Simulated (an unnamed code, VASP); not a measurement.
# CeSiI: VASP beside the unnamed code

One calculation is typed for both programs; each brings its own data sets and cutoff. How far apart do they land? The cell is taken from a series of VASP runs on this material, whose earlier steps may have relaxed, scaled or displaced it; both programs get it as it stands.

Method: plane waves, with VASP 6.6.1 beside it; band structure at PBEsol, DFT+U and single point at PBEsol, DFT+U, in the unnamed code.

In doubt: a part-filled 4f shell, where there is one, can sit in one of many states, so energies may not be the lowest and differences between runs may mislead; derivatives with an open 4f shell can jump between states, which bears on forces and vibrations.

## (1) The starting structure

Symmetry: P-3m1, No. 164, trigonal system. Conventional cell: a = 4.108 Å, b = 4.108 Å, c = 11.634 Å, α = 90.00°, β = 90.00°, γ = 120.00°. Ce has 6 Si at 3.03 to 3.12 Å and 3 I at 3.19 Å nearest. Nearest to Si lie 3 Si at 2.38 Å and 6 Ce at 3.03 to 3.12 Å. Nearest to I lie 3 Ce at 3.19 Å. Farther neighbours and most contacts between anions are not listed.

## (2) VASP: band structure, PBEsol, DFT+U

A single point gives forces, pressure and levels at one fixed geometry, so differences don't come from the geometry; what else differs is listed under the comparison.

Lines of VASP's logs that name or quote its potential files are left out.

INCAR

```
SYSTEM = CeSiI
PREC = Accurate
ENCUT = 400
EDIFF = 1E-06
NELM = 150
ISMEAR = 0
SIGMA = 0.05
LREAL = .FALSE.
ALGO = Normal
GGA = PS
NBANDS = 42
ISPIN = 2
MAGMOM = 0.82 0.82 -0.013 -0.013 -0.022 -0.022
LDAU = .TRUE.
LDAUTYPE = 2
LDAUL = 3 -1 -1
LDAUU = 5 0 0
LDAUJ = 0 0 0
LDAUPRINT = 1
LASPH = .TRUE.
LMAXMIX = 6
AMIX = 0.2
BMIX = 1E-04
AMIX_MAG = 0.8
BMIX_MAG = 1E-04
LORBIT = 11
LWAVE = .FALSE.
LCHARG = .FALSE.
KPAR = 4
```

POSCAR

```
CeSiI
1.0
    4.1076005866      0.0000000000      0.0000000000
   -2.0538002933      3.5572864567      0.0000000000
    0.0000000000      0.0000000000     11.6344835039
Ce Si I
2 2 2
Direct
    0.0000000000      0.0000000000      0.8321152556
    0.0000000000      0.0000000000      0.1678847444
    0.3333333300      0.6666666700      0.9940200361
    0.6666666700      0.3333333300      0.0059799639
    0.3333333300      0.6666666700      0.3511773504
    0.6666666700      0.3333333300      0.6488226496
```

KPOINTS

```
Automatic mesh
0
Gamma
6 6 2
0 0 0
```

KPOINTS_OPT

```
Line mode
16
Line-mode
Reciprocal
  0.00000000   0.00000000   0.00000000 GAMMA
  0.50000000   0.00000000   0.00000000 M

  0.50000000   0.00000000   0.00000000 M
  0.33333333   0.33333333   0.00000000 K

  0.33333333   0.33333333   0.00000000 K
  0.00000000   0.00000000   0.00000000 GAMMA

  0.00000000   0.00000000   0.00000000 GAMMA
  0.00000000   0.00000000   0.50000000 A

  0.00000000   0.00000000   0.50000000 A
  0.50000000   0.00000000   0.50000000 L

  0.50000000   0.00000000   0.50000000 L
  0.33333333   0.33333333   0.50000000 H

  0.33333333   0.33333333   0.50000000 H
  0.00000000   0.00000000   0.50000000 A

  0.50000000   0.00000000   0.50000000 L
  0.50000000   0.00000000   0.00000000 M

  0.33333333   0.33333333   0.00000000 K
  0.33333333   0.33333333   0.50000000 H
```

Potentials, in the order of the species: Ce, Si and I (PBE family, release 64).

Command:

```sh
mpirun -np 4 vasp_std
```

Numbers of over 12 decimals in the logs are rounded to 6 here.

The program printed:

```text
[banner, memory and clock lines left out]
running    4 mpi-ranks, on    1 nodes
 distrk:  each k-point on    1 cores,    4 groups
 distr:  one band on    1 cores,    1 groups

 POSCAR found type information on POSCAR CeSiI
 POSCAR found :  3 types and       6 ions
|                                                                             |
|               ----> ADVICE to this user running VASP <----                  |
|                                                                             |
|     You enforced a specific xc type in the INCAR file but a different       |
|     [... a line on the potential file left out ...]
|     I HOPE YOU KNOW WHAT YOU ARE DOING!                                     |
|                                                                             |

 LDA part: xc-table for (Slater+PW92), standard interpolation
 POSCAR, INCAR and KPOINTS ok, starting setup
 FFT: planning ... GRIDC
 FFT: planning ... GRID_SOFT
 FFT: planning ... GRID
 WAVECAR not read
 entering main loop
       N       E                     dE             d eps       ncg     rms          rms(c)
DAV:   1     0.426018903332E+03    0.42602E+03   -0.14214E+04  2352   0.882E+02
DAV:   2     0.416954756488E+02   -0.38432E+03   -0.33136E+03  2714   0.228E+02
DAV:   3    -0.312462217114E+02   -0.72942E+02   -0.69951E+02  2980   0.107E+02
DAV:   4    -0.347900945730E+02   -0.35439E+01   -0.34734E+01  3850   0.233E+01
DAV:   5    -0.350625626257E+02   -0.27247E+00   -0.27194E+00  4128   0.562E+00    0.161E+01
DAV:   6    -0.304172284243E+02    0.46453E+01   -0.25340E+01  3568   0.188E+01    0.707E+00
DAV:   7    -0.303680677969E+02    0.49161E-01   -0.47098E+00  3556   0.844E+00    0.541E+00
DAV:   8    -0.305057318061E+02   -0.13766E+00   -0.70034E-01  3486   0.355E+00    0.442E+00
DAV:   9    -0.308912669178E+02   -0.38554E+00   -0.60800E-01  4000   0.340E+00    0.396E+00
DAV:  10    -0.308733846372E+02    0.17882E-01   -0.90604E-02  3344   0.153E+00    0.302E+00
DAV:  11    -0.309311858410E+02   -0.57801E-01   -0.80009E-02  3632   0.142E+00    0.209E+00
DAV:  12    -0.309623726555E+02   -0.31187E-01   -0.48271E-02  3934   0.118E+00    0.121E+00
DAV:  13    -0.309785884659E+02   -0.16216E-01   -0.17290E-02  3536   0.740E-01    0.758E-01
DAV:  14    -0.309841435644E+02   -0.55551E-02   -0.14485E-02  3900   0.640E-01    0.413E-01
[...]
DAV:  20    -0.309900524690E+02   -0.60719E-03   -0.38540E-04  3950   0.150E-01    0.394E-02
DAV:  21    -0.309903116045E+02   -0.25914E-03   -0.15633E-04  3768   0.714E-02    0.286E-02
DAV:  22    -0.309906205137E+02   -0.30891E-03   -0.34636E-04  3982   0.142E-01    0.248E-02
DAV:  23    -0.309907500016E+02   -0.12949E-03   -0.19179E-04  3902   0.828E-02    0.199E-02
DAV:  24    -0.309907938772E+02   -0.43876E-04   -0.70505E-05  3826   0.574E-02    0.180E-02
DAV:  25    -0.309908086252E+02   -0.14748E-04   -0.25483E-05  3726   0.299E-02    0.106E-02
DAV:  26    -0.309908146459E+02   -0.60207E-05   -0.35111E-06  2744   0.103E-02    0.463E-03
DAV:  27    -0.309908156435E+02   -0.99760E-06   -0.36428E-07  1422   0.393E-03
   1 F= -.30990816E+02 E0= -.30982382E+02  d E =-.168682E-01  mag=     1.6913
 Start KPOINTS_OPT (optional k-point list driver)
k-point batch [1-14\144]
       N       E                     dE             ncg
DAV:   1     0.374847825970E+04   -0.29419E+04     2352
DAV:   2    -0.155294567077E+04   -0.53014E+04     2722
DAV:   3    -0.256926214800E+04   -0.10163E+04     3036
DAV:   4    -0.262172474336E+04   -0.52463E+02     3606
DAV:   5    -0.262670522772E+04   -0.49805E+01     4120
DAV:   6    -0.262701516045E+04   -0.30993E+00     3936
DAV:   7    -0.262704165746E+04   -0.26497E-01     4032
DAV:   8    -0.262704368552E+04   -0.20281E-02     3904
DAV:   9    -0.262704391531E+04   -0.22979E-03     4000
DAV:  10    -0.262704394144E+04   -0.26127E-04     3504
DAV:  11    -0.262704394444E+04   -0.29999E-05     2216
DAV:  12    -0.262704394476E+04   -0.32351E-06     1672
[...]
k-point batch [141-144\144]
       N       E                     dE             ncg
DAV:   1     0.140117370561E+05   -0.43524E+04      672
DAV:   2     0.125684397171E+05   -0.14433E+04      770
DAV:   3     0.122845772013E+05   -0.28386E+03      838
DAV:   4     0.122718620965E+05   -0.12715E+02     1056
DAV:   5     0.122709628381E+05   -0.89926E+00     1160
DAV:   6     0.122709174856E+05   -0.45353E-01     1168
DAV:   7     0.122709153965E+05   -0.20891E-02     1104
DAV:   8     0.122709151297E+05   -0.26680E-03     1168
DAV:   9     0.122709151124E+05   -0.17283E-04     1136
DAV:  10     0.122709151102E+05   -0.22276E-05      896
DAV:  11     0.122709151100E+05   -0.10543E-06      576
```

OUTCAR, selected parts (step 2):

```text
ion  position               nearest neighbor table
   1  0.000  0.000  0.832-   3 3.03   3 3.03   3 3.03   4 3.12   4 3.12   4 3.12   6 3.19   6 3.19
                             6 3.19
   2  0.000  0.000  0.168-   4 3.03   4 3.03   4 3.03   3 3.12   3 3.12   3 3.12   5 3.19   5 3.19
                             5 3.19
   3  0.333  0.667  0.994-   4 2.38   4 2.38   4 2.38   1 3.03   1 3.03   1 3.03   2 3.12   2 3.12
                             2 3.12
   4  0.667  0.333  0.006-   3 2.38   3 2.38   3 2.38   2 3.03   2 3.03   2 3.03   1 3.12   1 3.12
                             1 3.12
   5  0.333  0.667  0.351-   2 3.19   2 3.19   2 3.19
   6  0.667  0.333  0.649-   1 3.19   1 3.19   1 3.19

  LATTYP: Found a hexagonal cell.
 ALAT       =     4.1076005866
 C/A-ratio  =     2.8324281435

 Subroutine GETGRP returns: Found 12 space group operations
 (whereof 12 operations were pure point group operations)

The static configuration has the point symmetry D_3d.

 Found     14 irreducible k-points:

   k-points           NKPTS =     14   k-points in BZ     NKDIM =     14   number of bands    NBANDS=     42

   dimension x,y,z NGX =    28 NGY =   28 NGZ =   80
   dimension x,y,z NGXF=    56 NGYF=   56 NGZF=  160

   ENCUT  =  400.0 eV  29.40 Ry    5.42 a.u.   6.70  6.70 18.97*2*pi/ulx,y,z

   NELECT =      46.0000    total number of electrons

 k-points in reciprocal lattice and weights: Automatic mesh
   0.00000000  0.00000000  0.00000000       0.014
   0.16666667 -0.00000000  0.00000000       0.083
   0.33333333 -0.00000000  0.00000000       0.083
   0.50000000 -0.00000000  0.00000000       0.042
   0.16666667  0.16666667  0.00000000       0.083
   0.33333333  0.16666667  0.00000000       0.167
   0.33333333  0.33333333  0.00000000       0.028
   0.00000000  0.00000000  0.50000000       0.014
   0.16666667 -0.00000000  0.50000000       0.083
[...]
0.33333333  0.16666667  0.50000000       0.167
   0.33333333  0.33333333  0.50000000       0.028

atom =   1  type =  1  l = 3

 onsite density matrix

spin component  1

  0.0124  0.0000  0.0000  0.0011 -0.0000 -0.0000  0.0000
  0.0000  0.2031  0.0000  0.0000 -0.2018  0.0000 -0.0000
  0.0000  0.0000  0.2169 -0.0000  0.0000 -0.2018 -0.0000
  0.0011  0.0000 -0.0000  0.0064  0.0000  0.0000  0.0000
 -0.0000 -0.2018  0.0000  0.0000  0.2169 -0.0000  0.0000
 -0.0000  0.0000 -0.2018  0.0000 -0.0000  0.2031  0.0000
  0.0000 -0.0000 -0.0000  0.0000  0.0000  0.0000  0.0040

spin component  2

  0.0110  0.0000  0.0000  0.0013  0.0000  0.0000 -0.0000
  0.0000  0.0107 -0.0000  0.0000 -0.0017  0.0000 -0.0000
  0.0000 -0.0000  0.0079 -0.0000  0.0000 -0.0017 -0.0000
  0.0013  0.0000 -0.0000  0.0058 -0.0000  0.0000 -0.0000
  0.0000 -0.0017  0.0000 -0.0000  0.0079  0.0000  0.0000
  0.0000  0.0000 -0.0017  0.0000  0.0000  0.0107  0.0000
 -0.0000 -0.0000 -0.0000 -0.0000  0.0000  0.0000  0.0039

 occupancies and eigenvectors

  o =  0.0039  v =  0.0000  0.0000  0.0000  0.0000  0.0000  0.0000  0.0000  0.0000 -0.0000  0.0000  0.0000 -0.0000  0.0000  1.0000      0.0000  0.0000  0.0000  0.0000  0.0000  0.0000  0.0000  0.0000  0.0000  0.0000  0.0000  0.0000  0.0000  0.0000
  o =  0.0040  v = -0.0000 -0.0000 -0.0000 -0.0000 -0.0000 -0.0000  1.0000  0.0000  0.0000  0.0000  0.0000  0.0000  0.0000  0.0000      0.0000  0.0000  0.0000  0.0000  0.0000  0.0000  0.0000  0.0000  0.0000  0.0000  0.0000  0.0000  0.0000  0.0000
  o =  0.0055  v =  0.0000  0.0000  0.0000  0.0000  0.0000  0.0000  0.0000 -0.2339  0.0000 -0.0000  0.9722  0.0000 -0.0000 -0.0000      0.0000  0.0000  0.0000  0.0000  0.0000  0.0000  0.0000  0.0000  0.0000  0.0000  0.0000  0.0000  0.0000  0.0000
  o =  0.0062  v = -0.1768 -0.0000 -0.0000  0.9842 -0.0000 -0.0000  0.0000  0.0000  0.0000  0.0000  0.0000  0.0000  0.0000  0.0000      0.0000  0.0000  0.0000  0.0000  0.0000  0.0000  0.0000  0.0000  0.0000  0.0000  0.0000  0.0000  0.0000  0.0000
  o =  0.0071  v =  0.0000  0.0000  0.0000  0.0000  0.0000  0.0000  0.0000  0.0000 -0.4252  0.0000  0.0000 -0.9051  0.0000 -0.0000      0.0000  0.0000  0.0000  0.0000  0.0000  0.0000  0.0000  0.0000  0.0000  0.0000  0.0000  0.0000  0.0000  0.0000
  o =  0.0071  v =  0.0000  0.0000  0.0000  0.0000  0.0000  0.0000  0.0000  0.0000 -0.0000 -0.9051 -0.0000 -0.0000 -0.4252  0.0000      0.0000  0.0000  0.0000  0.0000  0.0000  0.0000  0.0000  0.0000  0.0000  0.0000  0.0000  0.0000  0.0000  0.0000
  o =  0.0081  v = -0.0000  0.7191 -0.0000  0.0000  0.6949 -0.0000  0.0000  0.0000  0.0000  0.0000  0.0000  0.0000  0.0000  0.0000      0.0000  0.0000  0.0000  0.0000  0.0000  0.0000  0.0000  0.0000  0.0000  0.0000  0.0000  0.0000  0.0000  0.0000
[...]
o =  0.0113  v =  0.0000  0.0000  0.0000  0.0000  0.0000  0.0000  0.0000  0.9722  0.0000  0.0000  0.2339 -0.0000  0.0000 -0.0000      0.0000  0.0000  0.0000  0.0000  0.0000  0.0000  0.0000  0.0000  0.0000  0.0000  0.0000  0.0000  0.0000  0.0000
  o =  0.0115  v =  0.0000  0.0000  0.0000  0.0000  0.0000  0.0000  0.0000 -0.0000  0.9051 -0.0000  0.0000 -0.4252  0.0001 -0.0000      0.0000  0.0000  0.0000  0.0000  0.0000  0.0000  0.0000  0.0000  0.0000  0.0000  0.0000  0.0000  0.0000  0.0000
  o =  0.0115  v =  0.0000  0.0000  0.0000  0.0000  0.0000  0.0000  0.0000  0.0000  0.0001  0.4252 -0.0000 -0.0000 -0.9051 -0.0000      0.0000  0.0000  0.0000  0.0000  0.0000  0.0000  0.0000  0.0000  0.0000  0.0000  0.0000  0.0000  0.0000  0.0000
  o =  0.0126  v = -0.9842 -0.0000 -0.0000 -0.1768 -0.0000 -0.0000  0.0000  0.0000  0.0000  0.0000  0.0000  0.0000  0.0000  0.0000      0.0000  0.0000  0.0000  0.0000  0.0000  0.0000  0.0000  0.0000  0.0000  0.0000  0.0000  0.0000  0.0000  0.0000
  o =  0.4119  v =  0.0000  0.6949  0.0000 -0.0000 -0.7191 -0.0000 -0.0000  0.0000  0.0000  0.0000  0.0000  0.0000  0.0000  0.0000      0.0000  0.0000  0.0000  0.0000  0.0000  0.0000  0.0000  0.0000  0.0000  0.0000  0.0000  0.0000  0.0000  0.0000
  o =  0.4119  v =  0.0000 -0.0000  0.7191 -0.0000  0.0000 -0.6949  0.0000  0.0000  0.0000  0.0000  0.0000  0.0000  0.0000  0.0000      0.0000  0.0000  0.0000  0.0000  0.0000  0.0000  0.0000  0.0000  0.0000  0.0000  0.0000  0.0000  0.0000  0.0000

 average (electrostatic) potential at core
       1 -77.8050       2 -77.8050       3 -82.4397       4 -82.4397       5 -89.7746
       6 -89.7746

 E-fermi :   6.5804

 spin component 1
 k-point     1 :       0.0000    0.0000    0.0000
  band No.  band energies     occupation
    ...
     20       4.4614      1.00000
     21       5.7838      1.00000
     22       5.7868      1.00000
     23       5.8983      1.00000
     24       5.8983      1.00000
     25       6.8478      0.00000
     26       6.8478      0.00000
     27       6.8777      0.00000
     28       6.8777      0.00000
     29       7.7712      0.00000
    ...

 k-point     2 :       0.1667   -0.0000    0.0000
  band No.  band energies     occupation
    ...
     20       4.3936      1.00000
     21       5.4752      1.00000
     22       6.1924      1.00000
     23       6.2573      1.00000
     24       6.2750      1.00000
     25       6.7164      0.00006
     26       6.7642      0.00000
     27       7.2155      0.00000
     28       7.3390      0.00000
     29       7.7457      0.00000
    ...

 k-point     3 :       0.3333   -0.0000    0.0000
  band No.  band energies     occupation
    ...
     20       4.0801      1.00000
     21       5.1357      1.00000
     22       5.2662      1.00000
     23       6.4613      0.99962
     24       6.5803      0.50033
     25       6.6129      0.17895
     26       6.7378      0.00000
     27       8.0986      0.00000
     28       8.1620      0.00000
     29       8.1947      0.00000
    ...

 k-point     4 :       0.5000   -0.0000    0.0000
  band No.  band energies     occupation
    ...
     19       3.8882      1.00000
     20       4.4665      1.00000
     21       4.6631      1.00000
     22       4.9231      1.00000
     23       6.5260      0.93809
     24       6.5900      0.39210
     25       6.6659      0.00775
     26       6.7106      0.00012
     27       8.0843      0.00000
     28       8.2928      0.00000
    ...

 k-point     5 :       0.1667    0.1667    0.0000
  band No.  band energies     occupation
    ...
     20       4.3322      1.00000
     21       5.4157      1.00000
     22       6.0133      1.00000
     23       6.0863      1.00000
     24       6.5080      0.97960
     25       6.6370      0.05459
     26       6.8695      0.00000
     27       7.0750      0.00000
     28       7.9124      0.00000
     29       8.3775      0.00000
    ...

 k-point     6 :       0.3333    0.1667    0.0000
  band No.  band energies     occupation
    ...
     20       4.3509      1.00000
     21       4.8677      1.00000
     22       5.8378      1.00000
     23       6.4633      0.99953
     24       6.5698      0.61701
     25       6.6086      0.21256
     26       6.8607      0.00000
     27       7.9234      0.00000
     28       8.1743      0.00000
     29       8.4192      0.00000
    ...

  Total        0.0407717      0.0407717      0.0295107      0.0000000      0.0000000      0.0000000
  in kB        0.3842513      0.3842513      0.2781223      0.0000000      0.0000000      0.0000000
  external PRESSURE =       0.3488750 kB  Pullay stress =       0.0000000 kB

  energy-cutoff  :      400.00
  volume of cell :      170.00
      direct lattice vectors                 reciprocal lattice vectors
     4.107600587  0.000000000  0.000000000     0.243451129  0.140556575  0.000000000
    -2.053800293  3.557286457  0.000000000     0.000000000  0.281113150  0.000000000
     0.000000000  0.000000000 11.634483504     0.000000000  0.000000000  0.085951387

 POSITION                                       TOTAL-FORCE (eV/Angst)
 -----------------------------------------------------------------------------------
      0.00000      0.00000      9.68123         0.000000      0.000000      0.006679
      0.00000      0.00000      1.95325        -0.000000      0.000000     -0.006679
     -0.00000      2.37152     11.56491         0.000000      0.000000      0.000357
      2.05380      1.18576      0.06957        -0.000000      0.000000     -0.000357
     -0.00000      2.37152      4.08577        -0.000000      0.000000      0.006884
      2.05380      1.18576      7.54872         0.000000     -0.000000     -0.006884
 -----------------------------------------------------------------------------------
    total drift:                               -0.000000     -0.000000     -0.000000

  FREE ENERGIE OF THE ION-ELECTRON SYSTEM (eV)
  ---------------------------------------------------
  free  energy   TOTEN  =       -30.9908156435 eV

  energy  without entropy=      -30.9739474589  energy(sigma->0) =      -30.98238155

 total charge
# of ion       s       p       d       f       tot
--------------------------------------------------
    1        1.991   5.698   0.961   0.917   9.567
    2        1.991   5.698   0.961   0.917   9.567
    3        0.750   0.923   0.000   0.000   1.672
    4        0.750   0.923   0.000   0.000   1.672
    5        1.507   2.793   0.019   0.000   4.318
    6        1.507   2.793   0.019   0.000   4.318
--------------------------------------------------
tot          8.495  18.826   1.960   1.834  31.116

 magnetization (x)
# of ion       s       p       d       f       tot
--------------------------------------------------
    1       -0.001  -0.002   0.020   0.804   0.820
    2       -0.001  -0.002   0.020   0.804   0.820
    3       -0.005  -0.008   0.000   0.000  -0.013
    4       -0.005  -0.008   0.000   0.000  -0.013
    5       -0.001  -0.022   0.001   0.000  -0.022
    6       -0.001  -0.022   0.001   0.000  -0.022
--------------------------------------------------
tot         -0.015  -0.063   0.041   1.607   1.571

[... 6 further parts left out ...]
```

The magnetic state follows from one typed start and may not be the lowest. Experiment finds antiferromagnetic order in this phase (below 7 K, arxiv:2107.13810), so this ferromagnetic run describes another state. Spin-orbit coupling is off here; with elements this heavy it splits and shifts levels by tenths of an eV or more. DFT+U on an f shell has many metastable occupations, and no search among them was made.

[end of part 1 of 3]

[Lines on the potential files, build, host, timing and source positions are cut from VASP's logs without a mark.]

[Logs are printed without paths, hosts, clocks, repeated set-up lines and the standing remarks that a program may print on its own settings, such as how far it seeks lower states.]

[Hosts, paths, dates, database ids (printed as entryN), source tags and the programs' standing remarks are cut or masked in the printed files.]
